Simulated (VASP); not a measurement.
# TePd (P6_3/mmc) in VASP: a series of runs

TePd is run at these levels: r2SCAN; tasks: relaxation of shape and atoms at fixed volume.

Program: VASP 6.6.1. These are calculated values, not measurements. Logs are shortened: lines on timing, memory, paths and dates and some standing lists are left out, and cuts for length are marked.

**1. The cell of the first run**

It takes space group P6_3/mmc (No. 194, hexagonal). Conventional cell: a = 4.101 Å, b = 4.101 Å, c = 5.612 Å, α = 90.00°, β = 90.00°, γ = 120.00°. Te (site symmetry -6m2) has 6 Pd at 2.75 Å and 6 Te at 3.67 Å within 3.7 Å. Pd (site symmetry -3m) has 6 Te at 2.75 Å and 2 Pd at 2.81 Å within 3.6 Å.

**2. Relaxation of shape and atoms at fixed volume, r2SCAN (20.43 Å³/atom)**

POSCAR reads:

```
TePd
1.0
    4.1005026320      0.0000000000      0.0000000000
   -2.0502513160      3.5511394476      0.0000000000
    0.0000000000      0.0000000000      5.6119294794
Te Pd
2 2
Direct
    0.3333333333      0.6666666667      0.2500000000
    0.6666666667      0.3333333333      0.7500000000
    0.0000000000      0.0000000000      0.0000000000
    0.0000000000      0.0000000000      0.5000000000
```

INCAR.step1 reads:

```
PREC = Accurate
ENCUT = 600
ISMEAR = 0
SIGMA = 0.1
LREAL = False
LASPH = True
NELM = 60
GGA = PE
ALGO = Normal
EDIFF = 1E-4
LWAVE = True
LCHARG = False
```

INCAR.step2 reads:

```
PREC = Accurate
ENCUT = 600
EDIFF = 1E-6
ISMEAR = 0
SIGMA = 0.1
LREAL = False
LASPH = True
NELM = 60
ALGO = Normal
ISIF = 4
LWAVE = False
LCHARG = False
METAGGA = R2SCAN
LMIXTAU = True
IBRION = 2
NSW = 50
EDIFFG = -0.01
ISTART = 1
```

KPOINTS reads:

```
regular mesh
0
Gamma
  12 12 8
```

Potentials or basis: VASP PAW PBE potentials, release 64 (Te, Pd).

On the command line:

```
$ cat potpaw_PBE.64/Te/POTCAR potpaw_PBE.64/Pd/POTCAR > POTCAR
$ cp INCAR.step1 INCAR
$ mpirun -np 1 vasp_std > vasp.out
$ cp INCAR.step2 INCAR
$ mpirun -np 1 vasp_std > vasp.out
```

OUTCAR:

```text
PREC = Accurate
   ENCUT = 600
   EDIFF = 1E-6
   ISMEAR = 0
   LREAL = False
   LASPH = True
   NELM = 60
   ISIF = 4
   METAGGA = R2SCAN
   IBRION = 2
   NSW = 50
   EDIFFG = -0.01
   ISTART = 1

 ion  position               nearest neighbor table
   1  0.333  0.667  0.250-   3 2.75   4 2.75   3 2.75   4 2.75   3 2.75   4 2.75   2 3.67   2 3.67
                             2 3.67   2 3.67   2 3.67   2 3.67
   2  0.667  0.333  0.750-   3 2.75   4 2.75   3 2.75   4 2.75   3 2.75   4 2.75   1 3.67   1 3.67
                             1 3.67   1 3.67   1 3.67   1 3.67
   3  0.000  0.000  0.000-   1 2.75   2 2.75   2 2.75   1 2.75   2 2.75   1 2.75   4 2.81   4 2.81

   4  0.000  0.000  0.500-   1 2.75   2 2.75   2 2.75   1 2.75   2 2.75   1 2.75   3 2.81   3 2.81

  LATTYP: Found a hexagonal cell.
 ALAT       =     4.1005026320
 C/A-ratio  =     1.3685955072

  Lattice vectors:

 A1 = (   4.1005026320,   0.0000000000,   0.0000000000)
 A2 = (  -2.0502513160,   3.5511394476,   0.0000000000)
 A3 = (   0.0000000000,   0.0000000000,   5.6119294794)

Analysis of symmetry for initial positions (statically):
=====================================================================
 Subroutine PRICEL returns:
 Original cell was already a primitive cell.

 Routine SETGRP: Setting up the symmetry group for a
 hexagonal supercell.

 Subroutine GETGRP returns: Found 24 space group operations
 (whereof 12 operations were pure point group operations)
 out of a pool of 24 trial point group operations.

The static configuration has the point symmetry D_3d.
 The point group associated with its full space group is D_6h.

Analysis of symmetry for dynamics (positions and initial velocities):
=====================================================================
 Subroutine PRICEL returns:
 Original cell was already a primitive cell.

 Routine SETGRP: Setting up the symmetry group for a
 hexagonal supercell.

 Subroutine GETGRP returns: Found 24 space group operations
 (whereof 12 operations were pure point group operations)
 out of a pool of 24 trial point group operations.

The dynamic configuration has the point symmetry D_3d.
 The point group associated with its full space group is D_6h.

 Subroutine INISYM returns: Found 24 space group operations
 (whereof 12 operations are pure point group operations),
 and found     1 'primitive' translations

----------------------------------------------------------------------------------------

                                     Primitive cell

  volume of cell :      81.7179

  direct lattice vectors                    reciprocal lattice vectors
     4.100502632  0.000000000  0.000000000     0.243872542  0.140799878  0.000000000
    -2.050251316  3.551139448  0.000000000     0.000000000  0.281599755  0.000000000
     0.000000000  0.000000000  5.611929479     0.000000000  0.000000000  0.178191833

  length of vectors
     4.100502632  4.100502632  5.611929479     0.281599755  0.281599755  0.178191833

  position of ions in fractional coordinates (direct lattice)
     0.333333333  0.666666667  0.250000000
     0.666666667  0.333333333  0.750000000
     0.000000000  0.000000000  0.000000000
     0.000000000  0.000000000  0.500000000

  ion indices of the primitive-cell ions
   primitive index   ion index
                 1           1
                 2           2
                 3           3
                 4           4

----------------------------------------------------------------------------------------

 KPOINTS: regular mesh

Automatic generation of k-mesh.
 Grid dimensions read from file:
 generate k-points for:   12   12    8

 Generating k-lattice:

  Cartesian coordinates                     Fractional coordinates (reciprocal lattice)
     0.020322712  0.011733323  0.000000000     0.083333333  0.000000000  0.000000000
     0.000000000  0.023466646  0.000000000     0.000000000  0.083333333  0.000000000
     0.000000000  0.000000000  0.022273979     0.000000000  0.000000000  0.125000000

  Length of vectors
     0.023466646  0.023466646  0.022273979

  Shift w.r.t. Gamma in fractional coordinates (k-lattice)
     0.000000000  0.000000000  0.000000000

 Subroutine IBZKPT returns following result:
 ===========================================

 Found     95 irreducible k-points:

 Following reciprocal coordinates:
            Coordinates               Weight
  0.000000  0.000000  0.000000      1.000000
  0.083333  0.000000  0.000000      6.000000
  0.166667  0.000000  0.000000      6.000000
  0.250000  0.000000  0.000000      6.000000
  0.333333 -0.000000  0.000000      6.000000
  0.416667  0.000000  0.000000      6.000000
[... 16 lines left out ...]
  0.250000  0.000000  0.125000     12.000000
  0.333333 -0.000000  0.125000     12.000000
 [... further k-points ...]
   k-points           NKPTS =     95   k-points in BZ     NKDIM =     95   number of bands    NBANDS=     20
   number of dos      NEDOS =    301   number of ions     NIONS =      4
   total plane-waves  NPLWV =  62208
   dimension x,y,z NGX =    36 NGY =   36 NGZ =   48
   dimension x,y,z NGXF=    72 NGYF=   72 NGZF=   96
   ions per type =               2   2
   NGX,Y,Z   is equivalent  to a cutoff of  14.60, 14.60, 14.22 a.u.
   NGXF,Y,Z  is equivalent  to a cutoff of  29.19, 29.19, 28.44 a.u.
 SYSTEM =  unknown system
   PREC   = accura    normal or accurate (medium, high low for compatibility)
   ISTART =      1    job   : 0-new  1-cont  2-samecut
   ICHARG =      0    charge: 1-file 2-atom 10-const
   ISPIN  =      1    spin polarized calculation?
   LNONCOLLINEAR =      F non collinear calculations
   LSORBIT =      F    spin-orbit coupling
   LASPH  =      T    aspherical Exc in radial PAW
   ENCUT  =  600.0 eV  44.10 Ry    6.64 a.u.   8.19  8.19 11.21*2*pi/ulx,y,z
   NELM   =     60;   NELMIN=  2; NELMDL=  0     # of ELM steps
   EDIFF  = 0.1E-05   stopping-criterion for ELM
   LREAL  =      F    real-space projection
   EDIFFG = -.1E-01   stopping-criterion for IOM
   NSW    =     50    number of steps for IOM
   IBRION =      2    ionic relax: 0-MD 1-quasi-New 2-CG
   NFREE  =      1    steps in history (QN), initial steepest desc. (CG)
   ISIF   =      4    stress and relaxation
   ISYM   =      2    0-nonsym 1-usesym 2-fastsym
   POTIM  = 0.5000    time-step for ionic-motion
   TEBEG  =    0.0;   TEEND  =   0.0 temperature during run
   PSTRESS=    0.0 pullay stress
   NELECT =      32.0000    total number of electrons
   NUPDOWN=      -1.0000    fix difference up-down
   EMIN   =  10.00;   EMAX   =-10.00  energy-range for DOS
   EFERMI =   0.00;   METHOD = LEGACY
   ISMEAR =     0;   SIGMA  =   0.10  broadening in eV -4-tet -1-fermi 0-gaus
   EFERMI_NEDOS =   21; number of points for ismear=-14 and -15
   IALGO  =     38    algorithm
   IMIX   =      4    mixing-type and parameters
     AMIX     =   0.40;   BMIX     =  1.00
     AMIX_MAG =   1.60;   BMIX_MAG =  1.00
  volume/ion in A,a.u.               =      20.43       137.86
  Fermi-wavevector in a.u.,A,eV,Ry     =   1.197712  2.263348 19.517756  1.434515
  Thomas-Fermi vector in A             =   2.333620
   LORBIT       =      0    0 simple, 1 ext, 2 COOP (PROOUT), +10 PAW based schemes
   METAGGA = R2SCAN    functional components
   LHFCALC =     F    Hartree Fock is set to
   AEXX    =    0.0000 exact exchange contribution
   IVDW    =     0    specifies the selected vdW correction
   LEPSILON=     F    determine dielectric tensor
   LRPA    =     F    only Hartree local field effects (RPA)
 conjugate gradient relaxation of ions
 non-spin polarized calculation
 Gauss-broadening in eV      SIGMA  =   0.10
  energy-cutoff  :      600.00
  volume of cell :       81.72
 maximum number of plane-waves:      2764
 NGX is ok and might be reduce to    36
   NGX = 17   NGY = 17   NGZ = 23

 number of electron      31.9999997 magnetization

 Free energy of the ion-electron system (eV)
  ---------------------------------------------------
  ext. energy  EPLUGINS =         0.00000000
  ---------------------------------------------------
  free energy    TOTEN  =       -98.05331986 eV

  energy without entropy =      -98.04052422  energy(sigma->0) =      -98.04692204

 E-fermi :   9.7459     XC(G=0): -11.9929

 val. band max:        9.7430949804   @ k =   0.3333  -0.0000   0.5000
 cond. band min:       9.7467831110   @ k =   0.2500   0.1667   0.2500
 fundamental gap:      0.0036881306
 Fermi energy:         9.7459473274

 k-point     1 :       0.0000    0.0000    0.0000
  band No.  band energies     occupation
      1      -4.6132      2.00000
      2      -1.9210      2.00000
      3       2.5778      2.00000
      4       3.7137      2.00000
      5       3.7137      2.00000
      6       4.7993      2.00000
[... 12 lines left out ...]
     19      12.3702      0.00000
     20      13.9609      0.00000

 k-point     2 :       0.0833    0.0000    0.0000
  band No.  band energies     occupation
      1      -4.5428      2.00000
      2      -1.9510      2.00000
      3       2.6720      2.00000
      4       3.7401      2.00000
      5       3.7866      2.00000
      6       4.7798      2.00000
[... 12 lines left out ...]
     19      13.0018      0.00000
     20      14.4045      0.00000

 k-point     3 :       0.1667    0.0000    0.0000
  band No.  band energies     occupation
      1      -4.3373      2.00000
      2      -2.0350      2.00000
      3       2.9484      2.00000
      4       3.8097      2.00000
      5       3.9881      2.00000
      6       4.6627      2.00000
[... 12 lines left out ...]
     19      13.5948      0.00000
     20      15.0324      0.00000

 k-point     4 :       0.2500    0.0000    0.0000
  band No.  band energies     occupation
      1      -4.0160      2.00000
      2      -2.1602      2.00000
      3       3.3822      2.00000
      4       3.8921      2.00000
      5       4.0542      2.00000
      6       4.4103      2.00000
[... 429 lines left out ...]
 k-point    23 :       0.2500    0.0000    0.1250
  band No.  band energies     occupation
      1      -3.9606      2.00000
      2      -2.2537      2.00000
      3       3.2823      2.00000
      4       3.9439      2.00000
      5       4.1389      2.00000
      6       4.6003      2.00000
[... 12 lines left out ...]
     19      13.7958      0.00000
     20      14.4773      0.00000

 k-point    24 :       0.3333   -0.0000    0.1250
  band No.  band energies     occupation
      1      -3.5710      2.00000
      2      -2.3712      2.00000
      3       3.2963      2.00000
      4       3.7529      2.00000
      5       3.9953      2.00000
      6       4.9062      2.00000
[... 12 lines left out ...]
     19      13.6206      0.00000
     20      14.1229      0.00000

 [... further k-points ...]

------------------------ aborting loop because EDIFF is reached ----------------------------------------

  FORCE on cell =-STRESS in cart. coord.  units (eV):
  Direction    XX          YY          ZZ          XY          YZ          ZX
  --------------------------------------------------------------------------------------
  -------------------------------------------------------------------------------------
  Total        3.9662192      3.9662192      3.9370367      0.0000000      0.0000000      0.0000000
  in kB       77.7625093     77.7625093     77.1903515      0.0000000      0.0000000      0.0000000
  external PRESSURE =      77.5717900 kB  Pullay stress =       0.0000000 kB

 VOLUME and BASIS-vectors are now :
 -----------------------------------------------------------------------------
  energy-cutoff  :      600.00
  volume of cell :       81.72
      direct lattice vectors                 reciprocal lattice vectors
     4.100502632  0.000000000  0.000000000     0.243872542  0.140799878  0.000000000
    -2.050251316  3.551139448  0.000000000     0.000000000  0.281599755  0.000000000
     0.000000000  0.000000000  5.611929479     0.000000000  0.000000000  0.178191833

 POSITION                                       TOTAL-FORCE (eV/Angst)
 -----------------------------------------------------------------------------------
     -0.00000      2.36743      1.40298         0.000000      0.000000      0.000000
      2.05025      1.18371      4.20895         0.000000     -0.000000      0.000000
      0.00000      0.00000      0.00000        -0.000000      0.000000      0.000000
      0.00000      0.00000      2.80596        -0.000000      0.000000      0.000000
 -----------------------------------------------------------------------------------
    total drift:                               -0.000000      0.000000      0.000000

  FREE ENERGIE OF THE ION-ELECTRON SYSTEM (eV)
  ---------------------------------------------------
  free  energy   TOTEN  =       -98.0533198598 eV

  energy  without entropy=      -98.0405242232  energy(sigma->0) =      -98.04692204

 reached required accuracy - stopping structural energy minimisation
```

Wall time 24 min (1 thread of Oxide Virtual Turin-like, shared host); peak memory 0.35 GiB.

What came out:

```yaml
Free_energy: -98.0533 eV
Pressure_after_relaxing: 7.8 GPa
Band_gap_on_the_k_mesh: zero (bands 16 and 17 overlap by 1.37 eV)
```

Final structure:
```cif
data_structure
_symmetry_space_group_name_H-M 'P 1'
_symmetry_Int_Tables_number 1
_cell_length_a 4.1005
_cell_length_b 4.1005
_cell_length_c 5.6119
_cell_angle_alpha 90.000
_cell_angle_beta 90.000
_cell_angle_gamma 120.000
_cell_volume 81.72
loop_
_atom_site_label
_atom_site_type_symbol
_atom_site_fract_x
_atom_site_fract_y
_atom_site_fract_z
_atom_site_occupancy
Te1 Te 0.33333 0.66667 0.25000 1
Te2 Te 0.66667 0.33333 0.75000 1
Pd1 Pd 0.00000 0.00000 0.00000 1
Pd2 Pd 0.00000 0.00000 0.50000 1
```

Caveat: the PAW data sets were made with another functional, which shifts forces and pressure a little; spin-orbit coupling is left out, which moves the levels of the heavy elements.

[end of part 1 of 2]
